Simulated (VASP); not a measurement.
# PdRu3: a set of VASP runs, part 2 of 3

Several runs on PdRu3, each with its own level, job or cell. The cell is invented: it takes the structure of COD entry 1537690, TaRu (space group 221 there), with some of its atoms replaced by other elements, volume scaled by an estimate. It may not be a known or stable phase. Left out of this account: 1 further run (relaxation: this build refused the functional).

VASP 6.6.1, plane waves and PAW; the level of theory is named at each step.

Still holding for the runs below: The k-mesh is coarse for a metal.

So far, pressure (GPa): step 2 (relaxation of the start cell) 0.105. The relaxed cell has a = 6.135 Å (conventional setting).

## (3) Second relaxation

Level of this step: PBE; plane waves and PAW (Pd, Ru_pv); invented cell (VASP).

A relaxation keeps the plane waves of the cell it began with, so it is repeated from the new cell, on a basis made for it.

INCAR

```
SYSTEM = PdRu3
PREC = Accurate
ENCUT = 400
EDIFF = 1E-06
NELM = 100
ISMEAR = -1
SIGMA = 0.05
LREAL = .FALSE.
ALGO = Normal
GGA = PE
NBANDS = 32
LORBIT = 11
LWAVE = .FALSE.
LCHARG = .FALSE.
KPAR = 2
IBRION = 2
NSW = 60
ISIF = 3
EDIFFG = -0.01
```

POSCAR

```
PdRu3
1.0
    0.0000000000      3.0676360937      3.0676360937
    3.0676360937      0.0000000000      3.0676360937
    3.0676360937      3.0676360937      0.0000000000
Pd Ru
1 3
Direct
    0.0000000000      0.0000000000      0.0000000000
    0.5000000000      0.5000000000      0.5000000000
    0.7500000000      0.7500000000      0.7500000000
    0.2500000000      0.2500000000      0.2500000000
```

KPOINTS

```
Automatic mesh
0
Gamma
6 6 6
0 0 0
```

PAW data sets: Pd and Ru_pv (PBE family, release 64).

Started as:

```bash
> mpirun -np 2 vasp_std
```

Log:

```text
[... set-up lines as in an earlier step ...]
 entering main loop
       N       E                     dE             d eps       ncg     rms          rms(c)
DAV:   1     0.478871440464E+03    0.47887E+03   -0.26761E+04  1080   0.143E+03
DAV:   2    -0.204441702886E+02   -0.49932E+03   -0.48588E+03  1168   0.457E+02
DAV:   3    -0.326494778797E+02   -0.12205E+02   -0.12030E+02  1128   0.783E+01
DAV:   4    -0.327995811851E+02   -0.15010E+00   -0.14900E+00  1360   0.788E+00
DAV:   5    -0.328020229341E+02   -0.24417E-02   -0.24408E-02  1176   0.947E-01    0.216E+01
DAV:   6    -0.313055005615E+02    0.14965E+01   -0.10035E+01  1112   0.234E+01    0.102E+01
DAV:   7    -0.323064220321E+02   -0.10009E+01   -0.12814E+01  1152   0.278E+01    0.142E+01
DAV:   8    -0.308420756592E+02    0.14643E+01   -0.64581E+00  1112   0.138E+01    0.481E+00
DAV:   9    -0.306486290153E+02    0.19345E+00   -0.47196E-01  1128   0.711E+00    0.191E+00
DAV:  10    -0.306405142028E+02    0.81148E-02   -0.65759E-02  1152   0.194E+00    0.646E-01
DAV:  11    -0.306383806112E+02    0.21336E-02   -0.10012E-02  1128   0.977E-01    0.166E-01
DAV:  12    -0.306382430442E+02    0.13757E-03   -0.69998E-04  1248   0.228E-01    0.447E-02
DAV:  13    -0.306382223997E+02    0.20645E-04   -0.62255E-05  1200   0.833E-02    0.137E-02
DAV:  14    -0.306382235833E+02   -0.11837E-05   -0.48637E-06  1008   0.201E-02    0.234E-03
DAV:  15    -0.306382231096E+02    0.47373E-06   -0.35984E-07   680   0.565E-03
   1 F= -.30638223E+02 E0= -.30590367E+02  d E =-.306382E+02
 curvature:   0.00 expect dE= 0.000E+00 dE for cont linesearch  0.000E+00
 trial: gam= 0.00000 g(F)=  0.250E-46 g(S)=  0.904E-03 ort = 0.000E+00 (trialstep = 0.100E+01)
 search vector abs. value=  0.904E-03
 bond charge predicted
       N       E                     dE             d eps       ncg     rms          rms(c)
DAV:   1    -0.306651194323E+02   -0.26896E-01   -0.58709E-01  1040   0.674E+00    0.123E+00
DAV:   2    -0.306412511347E+02    0.23868E-01   -0.11861E-01  1056   0.266E+00    0.633E-01
DAV:   3    -0.306494363392E+02   -0.81852E-02   -0.10100E-01  1088   0.257E+00    0.123E+00
DAV:   4    -0.306387936812E+02    0.10643E-01   -0.55665E-02  1096   0.176E+00    0.355E-01
DAV:   5    -0.306374864770E+02    0.13072E-02   -0.38544E-03  1096   0.691E-01    0.936E-02
DAV:   6    -0.306375707952E+02   -0.84318E-04   -0.29342E-04  1088   0.132E-01    0.218E-02
DAV:   7    -0.306375695856E+02    0.12096E-05   -0.19546E-05  1280   0.320E-02    0.768E-03
DAV:   8    -0.306375709922E+02   -0.14066E-05   -0.74389E-07   616   0.648E-03    0.295E-03
DAV:   9    -0.306375712149E+02   -0.22263E-06   -0.21264E-07   536   0.376E-03
   2 F= -.30637571E+02 E0= -.30589435E+02  d E =0.651895E-03
 trial-energy change:    0.000652  1 .order    0.000631   -0.000904    0.002165
 step:   0.2860(harm=  0.2945)  dis= 0.00000  next Energy=   -30.638352 (dE=-0.129E-03)
 bond charge predicted
       N       E                     dE             d eps       ncg     rms          rms(c)
DAV:   1    -0.306523197390E+02   -0.14749E-01   -0.29857E-01  1040   0.480E+00    0.895E-01
DAV:   2    -0.306400919952E+02    0.12228E-01   -0.59452E-02  1056   0.188E+00    0.439E-01
DAV:   3    -0.306442053007E+02   -0.41133E-02   -0.46621E-02  1080   0.180E+00    0.870E-01
DAV:   4    -0.306389873559E+02    0.52179E-02   -0.27638E-02  1104   0.132E+00    0.262E-01
DAV:   5    -0.306382633598E+02    0.72400E-03   -0.20116E-03  1088   0.499E-01    0.660E-02
DAV:   6    -0.306383470817E+02   -0.83722E-04   -0.14764E-04  1088   0.844E-02    0.175E-02
DAV:   7    -0.306383510861E+02   -0.40044E-05   -0.11888E-05  1072   0.279E-02    0.525E-03
DAV:   8    -0.306383499287E+02    0.11574E-05   -0.73810E-07   568   0.677E-03    0.194E-03
DAV:   9    -0.306383496763E+02    0.25237E-06   -0.15027E-07   512   0.298E-03
   3 F= -.30638350E+02 E0= -.30590413E+02  d E =-.126567E-03
 curvature:  -0.15 expect dE=-0.548E-08 dE for cont linesearch -0.548E-08
 trial: gam=-0.00638 g(F)=  0.100E-47 g(S)=  0.372E-07 ort = 0.580E-05 (trialstep = 0.857E+00)
 search vector abs. value=  0.102E-09
 reached required accuracy - stopping structural energy minimisation
```

Run time: 12 s. Hardware: 2 MPI ranks of Intel Xeon 6975P-C (Granite Rapids), shared host; peak memory 0.3 GiB.

OUTCAR, selected parts (step 3):

```text
  LATTYP: Found a face centered cubic cell.
 ALAT       =     6.1352721874

The static configuration has the point symmetry O_h .

 Found     16 irreducible k-points:

   ENCUT  =  400.0 eV  29.40 Ry    5.42 a.u.   7.07  7.07  7.07*2*pi/ulx,y,z

   NELECT =      52.0000    total number of electrons

 E-fermi :  11.5176

 k-point     1 :       0.0000    0.0000    0.0000
  band No.  band energies     occupation
    ...
     19       8.6939      2.00000
     20       8.6939      2.00000
     21       8.6939      2.00000
     22      10.5148      2.00000
     23      10.5148      2.00000
     24      11.6489      0.13490
     25      11.6489      0.13490
     26      12.1096      0.00001
     27      12.1096      0.00001
     28      12.8141      0.00000
    ...

 k-point     2 :       0.1667    0.0000    0.0000
  band No.  band energies     occupation
    ...
     21       9.0823      2.00000
     22      10.5213      2.00000
     23      10.5213      2.00000
     24      11.5724      0.50094
     25      11.5724      0.50094
     26      11.6688      0.09272
     27      11.9483      0.00036
     28      11.9483      0.00036
     29      12.6402      0.00000
     30      12.6402      0.00000
    ...

  Total        0.0010141      0.0010141      0.0010141     -0.0000000      0.0000000     -0.0000000
  in kB        0.0280970      0.0280970      0.0280970     -0.0000000      0.0000000     -0.0000000
  external PRESSURE =       0.0280970 kB  Pullay stress =       0.0000000 kB

  energy-cutoff  :      400.00
  volume of cell :       57.83
      direct lattice vectors                 reciprocal lattice vectors
     0.000000000  3.069308336  3.069308336    -0.162903151  0.162903151  0.162903151
     3.069308336 -0.000000000  3.069308336     0.162903151 -0.162903151  0.162903151
     3.069308336  3.069308336 -0.000000000     0.162903151  0.162903151 -0.162903151

 POSITION                                       TOTAL-FORCE (eV/Angst)
 -----------------------------------------------------------------------------------
      0.00000     -0.00000      0.00000        -0.000000     -0.000000     -0.000000
      3.06931      3.06931      3.06931        -0.000000     -0.000000     -0.000000
      4.60396      4.60396      4.60396        -0.000000     -0.000000      0.000000
      1.53465      1.53465      1.53465         0.000000      0.000000     -0.000000
 -----------------------------------------------------------------------------------
    total drift:                                0.000000      0.000000      0.000000

  FREE ENERGIE OF THE ION-ELECTRON SYSTEM (eV)
  ---------------------------------------------------
  free  energy   TOTEN  =       -30.6383496763 eV

  energy  without entropy=      -30.5424770861  energy(sigma->0) =      -30.59041338

 total charge
# of ion       s       p       d       tot
------------------------------------------
    1        0.545   0.617   8.512   9.673
    2        0.385   6.266   5.868  12.519
    3        0.359   6.241   5.923  12.523
    4        0.359   6.241   5.923  12.523
--------------------------------------------------
tot          1.647  19.365  26.226  47.238

[... 5 parts as in an earlier step ...]

[... 6 further parts left out ...]
```

CONTCAR:

```
PdRu3
   1.00000000000000
     0.0000000000000000    3.0693083363013423    3.0693083363013423
     3.0693083363013423   -0.0000000000000000    3.0693083363013423
     3.0693083363013423    3.0693083363013423   -0.0000000000000000
  Pd              Ru
     1     3
Direct
     0.0000000000000000    0.0000000000000000    0.0000000000000000
     0.5000000000000000    0.5000000000000000    0.5000000000000000
     0.7500000000000000    0.7500000000000000    0.7500000000000000
     0.2500000000000000    0.2500000000000000    0.2500000000000000
```

Little changed from the start: no atom moved by 0.005 Å and no cell edge by 0.1 %.

Numbers from this step:

| Item | Value |
| --- | --- |
| free energy (TOTEN) | -30.64 eV |
| energy at zero smearing | -30.59 eV |
| Fermi energy | 11.52 eV |
| pressure | 0.002810 GPa |
| SCF cycles over all ionic steps | 33 |

It ends with forces that vanish by symmetry and a pressure of 0.00 GPa.

## (4) Reference run

A single point gives energy, forces and stress at these settings.

INCAR: that of step 3 with these lines changed.

```diff
@@ -15,5 +15,2 @@
 KPAR = 2
-IBRION = 2
-NSW = 60
-ISIF = 3
-EDIFFG = -0.01
+ISIF = 2
```

POSCAR

```
PdRu3
1.0
    0.0000000000      3.0693083363      3.0693083363
    3.0693083363      0.0000000000      3.0693083363
    3.0693083363      3.0693083363      0.0000000000
Pd Ru
1 3
Direct
    0.0000000000      0.0000000000      0.0000000000
    0.5000000000      0.5000000000      0.5000000000
    0.7500000000      0.7500000000      0.7500000000
    0.2500000000      0.2500000000      0.2500000000
```

KPOINTS is that of step 3.

Started as:

```bash
> mpirun -np 2 vasp_std
```

Log:

```text
[... set-up lines as in an earlier step ...]
 entering main loop
       N       E                     dE             d eps       ncg     rms          rms(c)
DAV:   1     0.483935776194E+03    0.48394E+03   -0.26906E+04  1104   0.142E+03
DAV:   2    -0.200186143067E+02   -0.50395E+03   -0.49016E+03  1168   0.456E+02
DAV:   3    -0.326296172980E+02   -0.12611E+02   -0.12452E+02  1152   0.790E+01
DAV:   4    -0.328007138552E+02   -0.17110E+00   -0.16986E+00  1280   0.819E+00
DAV:   5    -0.328047333154E+02   -0.40195E-02   -0.40186E-02  1200   0.116E+00    0.215E+01
DAV:   6    -0.313118934337E+02    0.14928E+01   -0.10107E+01  1112   0.234E+01    0.102E+01
DAV:   7    -0.323006057287E+02   -0.98871E+00   -0.12807E+01  1152   0.278E+01    0.142E+01
DAV:   8    -0.308455987380E+02    0.14550E+01   -0.64633E+00  1120   0.138E+01    0.484E+00
DAV:   9    -0.306492868640E+02    0.19631E+00   -0.48643E-01  1112   0.715E+00    0.191E+00
DAV:  10    -0.306410711538E+02    0.82157E-02   -0.66476E-02  1152   0.195E+00    0.649E-01
DAV:  11    -0.306389234486E+02    0.21477E-02   -0.10086E-02  1144   0.980E-01    0.168E-01
DAV:  12    -0.306387812380E+02    0.14221E-03   -0.71448E-04  1256   0.231E-01    0.448E-02
DAV:  13    -0.306387602463E+02    0.20992E-04   -0.62253E-05  1184   0.842E-02    0.136E-02
DAV:  14    -0.306387613901E+02   -0.11438E-05   -0.50885E-06   976   0.205E-02    0.240E-03
DAV:  15    -0.306387609087E+02    0.48146E-06   -0.38731E-07   648   0.585E-03
   1 F= -.30638761E+02 E0= -.30590824E+02  d E =-.958734E-01
```

It took 5.8 s on 2 MPI ranks; peak memory 0.29 GiB; 10 s of CPU time.

From OUTCAR (step 4):

```text
  LATTYP: Found a face centered cubic cell.
 ALAT       =     6.1386166726

The static configuration has the point symmetry O_h .

 Found     16 irreducible k-points:

   ENCUT  =  400.0 eV  29.40 Ry    5.42 a.u.   7.08  7.08  7.08*2*pi/ulx,y,z

   NELECT =      52.0000    total number of electrons

 E-fermi :  11.5175

 k-point     1 :       0.0000    0.0000    0.0000
  band No.  band energies     occupation
    ...
     19       8.6939      2.00000
     20       8.6939      2.00000
     21       8.6939      2.00000
     22      10.5148      2.00000
     23      10.5148      2.00000
     24      11.6488      0.13501
     25      11.6488      0.13501
     26      12.1096      0.00001
     27      12.1096      0.00001
     28      12.8141      0.00000
    ...

 k-point     2 :       0.1667    0.0000    0.0000
  band No.  band energies     occupation
    ...
     21       9.0822      2.00000
     22      10.5213      2.00000
     23      10.5213      2.00000
     24      11.5723      0.50122
     25      11.5723      0.50122
     26      11.6687      0.09267
     27      11.9483      0.00036
     28      11.9483      0.00036
     29      12.6402      0.00000
     30      12.6402      0.00000
    ...

  Total        0.0067620      0.0067620      0.0067620     -0.0000000      0.0000000     -0.0000000
  in kB        0.1873419      0.1873419      0.1873419     -0.0000000      0.0000000     -0.0000000
  external PRESSURE =       0.1873419 kB  Pullay stress =       0.0000000 kB

  energy-cutoff  :      400.00
  volume of cell :       57.83
      direct lattice vectors                 reciprocal lattice vectors
     0.000000000  3.069308336  3.069308336    -0.162903151  0.162903151  0.162903151
     3.069308336  0.000000000  3.069308336     0.162903151 -0.162903151  0.162903151
     3.069308336  3.069308336  0.000000000     0.162903151  0.162903151 -0.162903151

 POSITION                                       TOTAL-FORCE (eV/Angst)
 -----------------------------------------------------------------------------------
      0.00000      0.00000      0.00000        -0.000000      0.000000      0.000000
      3.06931      3.06931      3.06931        -0.000000      0.000000      0.000000
      4.60396      4.60396      4.60396        -0.000000     -0.000000     -0.000000
      1.53465      1.53465      1.53465         0.000000      0.000000      0.000000
 -----------------------------------------------------------------------------------
    total drift:                                0.000000      0.000000      0.000000

  FREE ENERGIE OF THE ION-ELECTRON SYSTEM (eV)
  ---------------------------------------------------
  free  energy   TOTEN  =       -30.6387609087 eV

  energy  without entropy=      -30.5428875068  energy(sigma->0) =      -30.59082421

 total charge
# of ion       s       p       d       tot
------------------------------------------
    1        0.545   0.617   8.512   9.673
    2        0.385   6.266   5.868  12.519
    3        0.359   6.241   5.923  12.523
    4        0.359   6.241   5.923  12.523
--------------------------------------------------
tot          1.647  19.365  26.227  47.238

[... 4 parts as in an earlier step ...]

[... 6 further parts left out ...]
```

This step gave:

```yaml
scf_cycles: 15
pressure: 0.01873 GPa
```

The pressure is 0.02 GPa and the largest force 0.000 eV/Å.

(Part 2 of 3 ends here.)

[Lines on the potential files, build, host, timing and source positions are cut from VASP's logs without a mark.]

[Logs are printed without paths, hosts, clocks, repeated set-up lines and the standing remarks that a program may print on its own settings, such as how far it seeks lower states.]

[Hosts, paths, dates, database ids (printed as entryN), source tags and the programs' standing remarks are cut or masked in the printed files.]

[A measured line is paired with the nearest computed mode of its activity, which favours agreement.]

[In band tables of VASP the shares of atoms and orbitals are scaled to a sum of 1 inside the atoms' spheres.]
